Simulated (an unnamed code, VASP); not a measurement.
# Cross-check of Hf13Ga12N12O26 (amorphous HfO2 against GaN(10-10), 10.6 A) between VASP and the unnamed code

Wanted: the spread between two codes on one cell, functional and k mesh. The structure shown is the start of the unnamed-code relaxation below; VASP solves that cell, so the two are compared at the walk's first step.

Main program and level: unnamed code; plane waves, with VASP 6.6.1 beside it; PBE.

**1. The structure**

The cell holds 126 atoms: 24 Ga, 24 N, 26 Hf and 52 O. Its edges and angles: a = 10.460 Å, b = 9.630 Å, c = 16.096 Å, α = 90.0°, β = 90.0°, γ = 90.0°. It derives from GaN (4 planes of wurtzite GaN(10-10)). A slab of 4 planes of wurtzite GaN(10-10) (starting lattice constant a = 3.21 A, c = 5.23 A), 10.46 x 9.63 A in plane. 78 atoms (26 Hf, 52 O) packed at random between the slab and its periodic image at 8.5 g/cm^3 (a layer of 10.6 A) and pushed apart as soft spheres. Langevin MD at fixed cell with the MACE-MP-0b2 small potential (Batatia et al., arXiv:2401.00096), steps of 2 fs: 0.84 ps at 3200 K with the crystal held, 3200 to 1000 K in 2.4 ps with the crystal held, 1000 to 300 K in 1.2 ps with its inner planes held; soft walls kept the melt out of the crystal while it was held. Then all atoms and the cell's height relaxed. The structure's axis is c.

**2. The unnamed code: relaxation, PBE**

The unnamed code runs on its default PAW (the set named soft_2) files.

The two programs are compared at the cell with which this relaxation starts, whose forces are those of its first step.

Input file input.yaml:

```yaml
crystal:
  lattice:
    - [10.46, 0.0, 0.0]
    - [0.0, 9.63, 0.0]
    - [0.0, 0.0, 16.09561]
  atoms:
    - { symbol: Ga, position: [0.02034, 0.00562, 0.2855] }
    - { symbol: "N", position: [0.07211, 0.99139, 0.05382] }
    - { symbol: Ga, position: [0.26104, 0.00638, 0.05223] }
    - { symbol: "N", position: [0.3334, 0.99199, 0.29245] }
    - { symbol: Ga, position: [0.02607, 0.16907, 0.10692] }
    - { symbol: "N", position: [0.08524, 0.17006, 0.22769] }
    - { symbol: Ga, position: [0.272, 0.16872, 0.2347] }
    - { symbol: "N", position: [0.32751, 0.16926, 0.11219] }
    - { symbol: Ga, position: [0.02351, 0.33703, 0.28786] }
    - { symbol: "N", position: [0.08169, 0.33777, 0.05075] }
    - { symbol: Ga, position: [0.26666, 0.33736, 0.05174] }
    - { symbol: "N", position: [0.33542, 0.34476, 0.28495] }
    - { symbol: Ga, position: [0.0128, 0.49687, 0.11084] }
    - { symbol: "N", position: [0.07847, 0.50008, 0.22453] }
    - { symbol: Ga, position: [0.26582, 0.49753, 0.22041] }
    - { symbol: "N", position: [0.32873, 0.50314, 0.10908] }
    - { symbol: Ga, position: [0.02371, 0.66625, 0.29031] }
    - { symbol: "N", position: [0.07137, 0.66716, 0.05674] }
    - { symbol: Ga, position: [0.25828, 0.67371, 0.05934] }
    - { symbol: "N", position: [0.33032, 0.66035, 0.27899] }
    - { symbol: Ga, position: [0.01315, 0.83081, 0.11635] }
    - { symbol: "N", position: [0.08088, 0.83656, 0.22969] }
    - { symbol: Ga, position: [0.2673, 0.83213, 0.22686] }
    - { symbol: "N", position: [0.32755, 0.84225, 0.1147] }
    - { symbol: Ga, position: [0.51896, 0.99626, 0.27895] }
    - { symbol: "N", position: [0.59195, 0.98825, 0.06553] }
    - { symbol: Ga, position: [0.77695, 0.99205, 0.07024] }
    - { symbol: "N", position: [0.83569, 0.01397, 0.2872] }
    - { symbol: Ga, position: [0.51598, 0.16138, 0.10683] }
    - { symbol: "N", position: [0.58031, 0.16602, 0.22161] }
    - { symbol: Ga, position: [0.77072, 0.16959, 0.2181] }
    - { symbol: "N", position: [0.83678, 0.17431, 0.10531] }
    - { symbol: Ga, position: [0.5207, 0.33245, 0.28429] }
    - { symbol: "N", position: [0.58051, 0.32599, 0.04922] }
    - { symbol: Ga, position: [0.76763, 0.34199, 0.04499] }
    - { symbol: "N", position: [0.83615, 0.31586, 0.29236] }
    - { symbol: Ga, position: [0.51734, 0.49147, 0.1082] }
    - { symbol: "N", position: [0.58693, 0.49196, 0.22305] }
    - { symbol: Ga, position: [0.77384, 0.49398, 0.23884] }
    - { symbol: "N", position: [0.8254, 0.49627, 0.11551] }
    - { symbol: Ga, position: [0.51377, 0.65026, 0.28125] }
    - { symbol: "N", position: [0.56653, 0.66275, 0.05289] }
    - { symbol: Ga, position: [0.75266, 0.66476, 0.06356] }
    - { symbol: "N", position: [0.8397, 0.65931, 0.29338] }
    - { symbol: Ga, position: [0.51476, 0.82555, 0.11536] }
    - { symbol: "N", position: [0.58115, 0.82199, 0.23354] }
    - { symbol: Ga, position: [0.77132, 0.82831, 0.24544] }
    - { symbol: "N", position: [0.82779, 0.82427, 0.12526] }
    - { symbol: Hf, position: [0.5053, 0.1457, 0.46019] }
    - { symbol: Hf, position: [0.46484, 0.64382, 0.92025] }
    - { symbol: Hf, position: [0.05004, 0.32002, 0.90943] }
    - { symbol: Hf, position: [0.46602, 0.79385, 0.55082] }
    - { symbol: Hf, position: [0.28479, 0.51737, 0.39631] }
    - { symbol: Hf, position: [0.09161, 0.17839, 0.69241] }
    - { symbol: Hf, position: [0.83276, 0.75097, 0.54407] }
    - { symbol: Hf, position: [0.00582, 0.00736, 0.91632] }
    - { symbol: Hf, position: [0.75672, 0.15654, 0.79634] }
    - { symbol: Hf, position: [0.49382, 0.29354, 0.91829] }
    - { symbol: Hf, position: [0.02303, 0.01653, 0.51728] }
    - { symbol: Hf, position: [0.77639, 0.15433, 0.3893] }
    - { symbol: Hf, position: [0.48533, 0.48449, 0.72013] }
    - { symbol: Hf, position: [0.80051, 0.24254, 0.59369] }
    - { symbol: Hf, position: [0.25249, 0.86515, 0.40402] }
    - { symbol: Hf, position: [0.64944, 0.83264, 0.74809] }
    - { symbol: Hf, position: [0.60088, 0.99029, 0.93323] }
    - { symbol: Hf, position: [0.00962, 0.4089, 0.50659] }
    - { symbol: Hf, position: [0.76191, 0.52047, 0.84419] }
    - { symbol: Hf, position: [0.99023, 0.65777, 0.9327] }
    - { symbol: Hf, position: [0.4785, 0.11371, 0.69887] }
    - { symbol: Hf, position: [0.30618, 0.31338, 0.57841] }
    - { symbol: Hf, position: [0.16372, 0.69784, 0.57856] }
    - { symbol: Hf, position: [0.59589, 0.47769, 0.48469] }
    - { symbol: Hf, position: [0.19168, 0.52301, 0.77261] }
    - { symbol: Hf, position: [0.96524, 0.82474, 0.73516] }
    - { symbol: O, position: [0.49976, 0.5555, 0.38573] }
    - { symbol: O, position: [0.78361, 0.36022, 0.77309] }
    - { symbol: O, position: [0.45772, 0.17566, 0.58047] }
    - { symbol: O, position: [0.18338, 0.88884, 0.52138] }
    - { symbol: O, position: [0.92687, 0.175, 0.85993] }
    - { symbol: O, position: [0.78698, 0.77869, 0.66313] }
    - { symbol: O, position: [0.14698, 0.14694, 0.93466] }
    - { symbol: O, position: [0.97017, 0.35297, 0.62419] }
    - { symbol: O, position: [0.3417, 0.4003, 0.95062] }
    - { symbol: O, position: [0.62722, 0.61745, 0.75411] }
    - { symbol: O, position: [0.61145, 0.03357, 0.37498] }
    - { symbol: O, position: [0.59052, 0.48148, 0.90158] }
    - { symbol: O, position: [0.14056, 0.68841, 0.38059] }
    - { symbol: O, position: [0.57063, 0.80053, 0.87682] }
    - { symbol: O, position: [0.34118, 0.71646, 0.62826] }
    - { symbol: O, position: [0.10813, 0.66523, 0.70313] }
    - { symbol: O, position: [0.63511, 0.68972, 0.52015] }
    - { symbol: O, position: [0.06394, 0.00462, 0.7568] }
    - { symbol: O, position: [0.05099, 0.8228, 0.8738] }
    - { symbol: O, position: [0.86218, 0.91851, 0.47694] }
    - { symbol: O, position: [0.09614, 0.99816, 0.39258] }
    - { symbol: O, position: [0.10803, 0.33045, 0.7806] }
    - { symbol: O, position: [0.81453, 0.97137, 0.9579] }
    - { symbol: O, position: [0.28611, 0.1569, 0.68937] }
    - { symbol: O, position: [0.80988, 0.94071, 0.78656] }
    - { symbol: O, position: [0.87739, 0.4202, 0.94072] }
    - { symbol: O, position: [0.11828, 0.52046, 0.89106] }
    - { symbol: O, position: [0.80263, 0.67215, 0.95298] }
    - { symbol: O, position: [0.67227, 0.18776, 0.90756] }
    - { symbol: O, position: [0.31362, 0.7369, 0.95894] }
    - { symbol: O, position: [0.67351, 0.1745, 0.67802] }
    - { symbol: O, position: [0.10329, 0.40066, 0.38856] }
    - { symbol: O, position: [0.00346, 0.83753, 0.60648] }
    - { symbol: O, position: [0.89878, 0.64955, 0.80535] }
    - { symbol: O, position: [0.97376, 0.61397, 0.52174] }
    - { symbol: O, position: [0.29814, 0.43664, 0.68146] }
    - { symbol: O, position: [0.7754, 0.42388, 0.5169] }
    - { symbol: O, position: [0.68222, 0.14811, 0.50839] }
    - { symbol: O, position: [0.92953, 0.09438, 0.62531] }
    - { symbol: O, position: [0.41845, 0.94998, 0.47219] }
    - { symbol: O, position: [0.49068, 0.29859, 0.77729] }
    - { symbol: O, position: [0.92215, 0.20622, 0.47038] }
    - { symbol: O, position: [0.38984, 0.34221, 0.46341] }
    - { symbol: O, position: [0.14753, 0.19917, 0.55625] }
    - { symbol: O, position: [0.61172, 0.30303, 0.39001] }
    - { symbol: O, position: [0.51373, 0.45727, 0.59677] }
    - { symbol: O, position: [0.33242, 0.69156, 0.4702] }
    - { symbol: O, position: [0.43656, 0.09895, 0.94711] }
    - { symbol: O, position: [0.53205, 0.90732, 0.65455] }
    - { symbol: O, position: [0.19277, 0.48675, 0.5313] }
    - { symbol: O, position: [0.57975, 0.02622, 0.79738] }
    - { symbol: O, position: [0.37075, 0.58411, 0.80721] }
kpoints:
  mp_grid: { grid: [1, 1, 1] }
hamiltonian:
  xc: pbe
scf:
  occupations: { method: fermi_dirac, width: 0.025 }
output:
  forces: true
relax:
  f_tol: 0.08
  max_steps: 90
  cell: { fix: [a, b, alpha, beta, gamma] }
```

Started as:

```console
> dft run input.yaml --threads 4 --pin off --max-ram 15872MiB --backend cpu --events-out ev --progress --plain --runs-dir out
```

Numbers of over 12 decimals in the logs are rounded to 6 here.

Output:

```text
Engine: dft, aarch64-unknown-linux-gnu
Pseudopotentials: kind: paw
Pseudopotential: Ga, paw, valence charge 13, recommended cutoff 420 eV (normal), Ga.paw
Pseudopotential: N, paw, valence charge 5, recommended cutoff 420 eV (normal), N.paw
Pseudopotential: Hf, paw, valence charge 26, recommended cutoff 420 eV (normal), Hf.paw
Pseudopotential: O, paw, valence charge 6, recommended cutoff 420 eV (normal), O.paw
Functional definition: PBE
  parameter kappa = 0.804
  parameter beta = 0.066725
  exchange = pbe_x(kappa = kappa, mu = beta*pi^2/3)
  correlation = pbe_c(beta = beta)
Crystal: 126 atoms, lattice volume = 1621.308 Å³
Basis set: ecut = 420 eV, 31651 PW (Γ), exchange–correlation on 144×144×216 points (8 copies of the dense FFT grid, shifted against one another)
Bands: 852, of which v1, the nominal top of the filled ones, is band 710 counted from 1 (709 counted from 0)
Symmetry: 1 space group operations
Space group: P1 (ITA 1), of the structure as read, at distance tolerance 1.2e-4 Å
k-points: 1
Non-local potential: Ga, projectors of the file, l = 0: 2, l = 1: 2, l = 2: 3, l = 3: 1
Non-local potential: N, projectors of the file, l = 0: 2, l = 1: 2, l = 2: 1
Non-local potential: Hf, projectors of the file, l = 0: 3, l = 1: 2, l = 2: 2, l = 3: 3
Non-local potential: O, projectors of the file, l = 0: 2, l = 1: 2, l = 2: 1
PAW form: soft (Blöchl's): semilocal exchange-correlation on the pseudo side does not see the compensation charge
PAW one-centre angular grid: Ga, 590 points (default); XC on 64 Gauss nodes
PAW one-centre angular grid: N, 110 points (default); XC on 64 Gauss nodes
PAW one-centre angular grid: Hf, 590 points (default); XC on 64 Gauss nodes
PAW one-centre angular grid: O, 110 points (default); XC on 64 Gauss nodes
Initial density: superposition of atomic densities (neutral atoms: chi_scale 0, normalization atom), corrected by the library's trained network
Initial wavefunctions: pseudopotential atomic-orbital guess
Functional: x = pbe(κ = 0.804, μ = 0.219515), c = pbe(β = 0.066725)
SCF iter   1: F=—  HF=-538403.119989 eV  |F-HF|=—  |Δ(HF+E_count)|=         —  Δρ=4.89e-3  dr2=9.78e-1  ethr=1.77e-3  ⟨swp⟩=6.0  Hψ=2627  notcnv=0  defer=120
preconditioner: auto → Resta (q_TF=auto, 2.669 Å⁻¹)  ε∞=5.1  [insulator: Δε(μ)=1.674 eV  Ē_g=16.930 eV  σ=0.025 eV  W_gap=1.00  n_scr=504 (ndim 8)  ℏωp=34.1 eV  f_vac=0.104  D(μ)=0.00/eV (n_scr^D=0)  ε∞_Penn≈5.1]
SCF iter   2: F=—  HF=-538402.975186 eV  |F-HF|=—  |Δ(HF+E_count)|=   1.45e-1  Δρ=2.38e-3  dr2=1.83e-1  ethr=6.89e-5  ⟨swp⟩=2.0  Hψ=1542  notcnv=0  defer=138
SCF iter   3: F=—  HF=-538402.951881 eV  |F-HF|=—  |Δ(HF+E_count)|=   2.33e-2  Δρ=1.09e-3  dr2=3.79e-2  ethr=1.29e-5  ⟨swp⟩=3.0  Hψ=1282  notcnv=0  defer=138
SCF iter   4: F=—  HF=-538402.947515 eV  |F-HF|=—  |Δ(HF+E_count)|=   4.37e-3  Δρ=4.17e-4  dr2=3.33e-3  ethr=2.67e-6  ⟨swp⟩=2.0  Hψ=1285  notcnv=0  defer=138
SCF iter   5: F=—  HF=-538402.948039 eV  |F-HF|=—  |Δ(HF+E_count)|=   5.24e-4  Δρ=2.35e-4  dr2=9.30e-4  ethr=2.35e-7  ⟨swp⟩=2.0  Hψ=1423  notcnv=0  defer=138
SCF iter   6: F=—  HF=-538402.947867 eV  |F-HF|=—  |Δ(HF+E_count)|=   1.72e-4  Δρ=6.68e-5  dr2=9.26e-5  ethr=6.55e-8  ⟨swp⟩=2.0  Hψ=1423  notcnv=0  defer=138
SCF iter   7: F=—  HF=-538402.950554 eV  |F-HF|=—  |Δ(HF+E_count)|=   2.69e-3  Δρ=3.87e-5  dr2=2.88e-5  ethr=6.52e-9  ⟨swp⟩=2.0  Hψ=1560  notcnv=0  defer=138
SCF iter   8: F=—  HF=-538402.950561 eV  |F-HF|=—  |Δ(HF+E_count)|=   6.85e-6  Δρ=1.82e-5  dr2=7.20e-6  ethr=2.03e-9  ⟨swp⟩=2.0  Hψ=1420  notcnv=0  defer=138
SCF iter   9: F=—  HF=-538402.950564 eV  |F-HF|=—  |Δ(HF+E_count)|=   2.97e-6  Δρ=7.68e-6  dr2=1.33e-6  ethr=5.07e-10  ⟨swp⟩=2.0  Hψ=1402  notcnv=0  defer=138
SCF iter  10: F=—  HF=-538402.950564 eV  |F-HF|=—  |Δ(HF+E_count)|=   3.80e-7  Δρ=4.55e-6  dr2=4.22e-7  ethr=9.35e-11  ⟨swp⟩=2.0  Hψ=1423  notcnv=0  defer=138
SCF iter  11: F=-538402.950564 eV  HF=-538402.950564 eV  |F-HF|=1.98e-9  |Δ(HF+E_count)|=   1.16e-7  Δρ=2.09e-6  dr2=9.69e-8  ethr=7.04e-12  ⟨swp⟩=2.0  Hψ=2981  notcnv=0
SCF 1 converged in 11 iterations: F = -538402.950564 eV  dr2 = 9.69e-8
  greatest PAW one-centre occupation: 0.999 electrons in one spin orbital (limit 2), on the Hf atom at site 58 (counted from 0), in its partial waves of l = 0
relax step   1: F+E_penalty+E_count = -538402.95056411 eV  Δ(F+E_penalty+E_count) = +0.000e0 eV  max|allowed force component| = 1.108e0 eV/Å  Δτ_max = 0.0000 Å  P = +0.774 GPa  Ω = 1621.308 Å³  fix = [a, b, alpha, beta, gamma]  reactions: a -0.019, b +0.683 GPa; alpha -0.319, beta +2.467, gamma +0.647 GPa/rad  (11 SCF iters, dr2 threshold 1.00e-7 eV, accepted)
Crystal: 126 atoms, lattice volume = 1628.387 Å³
Basis set: ecut = 420 eV, 31753 PW (Γ), exchange–correlation on 144×144×216 points (8 copies of the dense FFT grid, shifted against one another)
Initial density: handed on by an earlier stage of this run
[...]
- { symbol: N, position: [0.328261, 0.671231, 0.283949] }
    - { symbol: Ga, position: [0.011586, 0.833316, 0.120685] }
    - { symbol: N, position: [0.081054, 0.840696, 0.232067] }
    - { symbol: Ga, position: [0.268257, 0.839489, 0.226797] }
    - { symbol: N, position: [0.328479, 0.847047, 0.115071] }
    - { symbol: Ga, position: [0.519522, 1.001305, 0.276861] }
    - { symbol: N, position: [0.589292, 0.992911, 0.064399] }
    - { symbol: Ga, position: [0.774678, 0.994802, 0.073089] }
    - { symbol: N, position: [0.832558, 0.021075, 0.285949] }
    - { symbol: Ga, position: [0.517817, 0.167871, 0.107441] }
    - { symbol: N, position: [0.580645, 0.172133, 0.220834] }
    - { symbol: Ga, position: [0.771505, 0.177959, 0.214534] }
    - { symbol: N, position: [0.836600, 0.177656, 0.103794] }
    - { symbol: Ga, position: [0.520454, 0.341100, 0.279672] }
    - { symbol: N, position: [0.577939, 0.330303, 0.045294] }
    - { symbol: Ga, position: [0.767581, 0.344402, 0.046047] }
    - { symbol: N, position: [0.834706, 0.324416, 0.291560] }
    - { symbol: Ga, position: [0.519866, 0.496959, 0.107534] }
    - { symbol: N, position: [0.587166, 0.500758, 0.222156] }
    - { symbol: Ga, position: [0.775482, 0.503526, 0.237898] }
    - { symbol: N, position: [0.824252, 0.498675, 0.116430] }
    - { symbol: Ga, position: [0.512581, 0.655917, 0.282283] }
    - { symbol: N, position: [0.567800, 0.667909, 0.049486] }
    - { symbol: Ga, position: [0.754900, 0.667466, 0.065847] }
    - { symbol: N, position: [0.837914, 0.664980, 0.294563] }
    - { symbol: Ga, position: [0.517749, 0.828721, 0.116282] }
    - { symbol: N, position: [0.581858, 0.826556, 0.234245] }
    - { symbol: Ga, position: [0.772246, 0.832403, 0.246880] }
    - { symbol: N, position: [0.826250, 0.828205, 0.126981] }
    - { symbol: Hf, position: [0.503579, 0.142168, 0.458635] }
    - { symbol: Hf, position: [0.472310, 0.647555, 0.922272] }
    - { symbol: Hf, position: [0.047380, 0.319881, 0.908254] }
    - { symbol: Hf, position: [0.464277, 0.794218, 0.550153] }
    - { symbol: Hf, position: [0.282263, 0.521494, 0.395806] }
    - { symbol: Hf, position: [0.092706, 0.180997, 0.687331] }
    - { symbol: Hf, position: [0.830957, 0.712821, 0.545491] }
    - { symbol: Hf, position: [0.00383174, 0.010148, 0.928233] }
    - { symbol: Hf, position: [0.757231, 0.156024, 0.797811] }
    - { symbol: Hf, position: [0.491413, 0.292103, 0.919064] }
    - { symbol: Hf, position: [0.00325817, -0.00789717, 0.513188] }
    - { symbol: Hf, position: [0.771626, 0.168556, 0.383866] }
    - { symbol: Hf, position: [0.488057, 0.480097, 0.726289] }
    - { symbol: Hf, position: [0.798822, 0.241019, 0.590900] }
    - { symbol: Hf, position: [0.249368, 0.867461, 0.402774] }
    - { symbol: Hf, position: [0.652322, 0.828689, 0.745792] }
    - { symbol: Hf, position: [0.597725, 0.989416, 0.933129] }
    - { symbol: Hf, position: [0.030849, 0.384493, 0.507626] }
    - { symbol: Hf, position: [0.767171, 0.517499, 0.846912] }
    - { symbol: Hf, position: [0.997718, 0.670577, 0.931633] }
    - { symbol: Hf, position: [0.482066, 0.109879, 0.699571] }
    - { symbol: Hf, position: [0.320643, 0.317081, 0.583289] }
    - { symbol: Hf, position: [0.165657, 0.693276, 0.574580] }
    - { symbol: Hf, position: [0.585680, 0.469914, 0.485063] }
    - { symbol: Hf, position: [0.192569, 0.524824, 0.774186] }
    - { symbol: Hf, position: [0.966432, 0.822387, 0.728773] }
    - { symbol: O, position: [0.499336, 0.561247, 0.387736] }
    - { symbol: O, position: [0.785331, 0.358584, 0.773895] }
    - { symbol: O, position: [0.458476, 0.159924, 0.579185] }
    - { symbol: O, position: [0.178777, 0.889788, 0.520677] }
    - { symbol: O, position: [0.931172, 0.164031, 0.855362] }
    - { symbol: O, position: [0.788396, 0.764130, 0.661951] }
    - { symbol: O, position: [0.145130, 0.150069, 0.931617] }
    - { symbol: O, position: [0.964648, 0.342600, 0.626551] }
    - { symbol: O, position: [0.335454, 0.389432, 0.951602] }
    - { symbol: O, position: [0.630401, 0.614628, 0.754743] }
    - { symbol: O, position: [0.610441, 0.034922, 0.374558] }
    - { symbol: O, position: [0.589136, 0.479291, 0.895830] }
    - { symbol: O, position: [0.134530, 0.683203, 0.385964] }
    - { symbol: O, position: [0.577092, 0.799034, 0.874416] }
    - { symbol: O, position: [0.341626, 0.717200, 0.628170] }
    - { symbol: O, position: [0.112743, 0.664832, 0.701651] }
    - { symbol: O, position: [0.626249, 0.680539, 0.523680] }
    - { symbol: O, position: [0.073929, -0.00460472, 0.736144] }
    - { symbol: O, position: [0.056008, 0.837726, 0.873762] }
    - { symbol: O, position: [0.854404, 0.880502, 0.477283] }
    - { symbol: O, position: [0.088007, 0.992322, 0.392008] }
    - { symbol: O, position: [0.106768, 0.331627, 0.780366] }
    - { symbol: O, position: [0.815114, 0.969054, 0.960305] }
    - { symbol: O, position: [0.291307, 0.163680, 0.688412] }
[...]
- { symbol: O, position: [0.609123, 0.306545, 0.386649] }
    - { symbol: O, position: [0.508342, 0.443799, 0.602091] }
    - { symbol: O, position: [0.330279, 0.695416, 0.471827] }
    - { symbol: O, position: [0.435548, 0.093794, 0.938596] }
    - { symbol: O, position: [0.533127, 0.903959, 0.654650] }
    - { symbol: O, position: [0.208849, 0.484013, 0.527829] }
    - { symbol: O, position: [0.580843, 0.020259, 0.795683] }
    - { symbol: O, position: [0.373197, 0.582051, 0.810749] }
```

The job ended after 13 min (4 threads of Arm Neoverse V2, shared host; peak memory 3.5 GiB).

Reading the cycles: dr2 is the Hartree energy of the density residual (eV), the measure of convergence; HF is the Harris–Foulkes estimate of the energy, which meets the free energy F at convergence.

(Continued in part 2 of 2.)

[Lines on the potential files, build, host, timing and source positions are cut from VASP's logs without a mark.]

[Logs are printed without paths, hosts, clocks, repeated set-up lines and the standing remarks that a program may print on its own settings, such as how far it seeks lower states.]

[Hosts, paths, dates, database ids (printed as entryN), source tags and the programs' standing remarks are cut or masked in the printed files.]

[VASP runs that did not converge can be left out without a line of their own.]
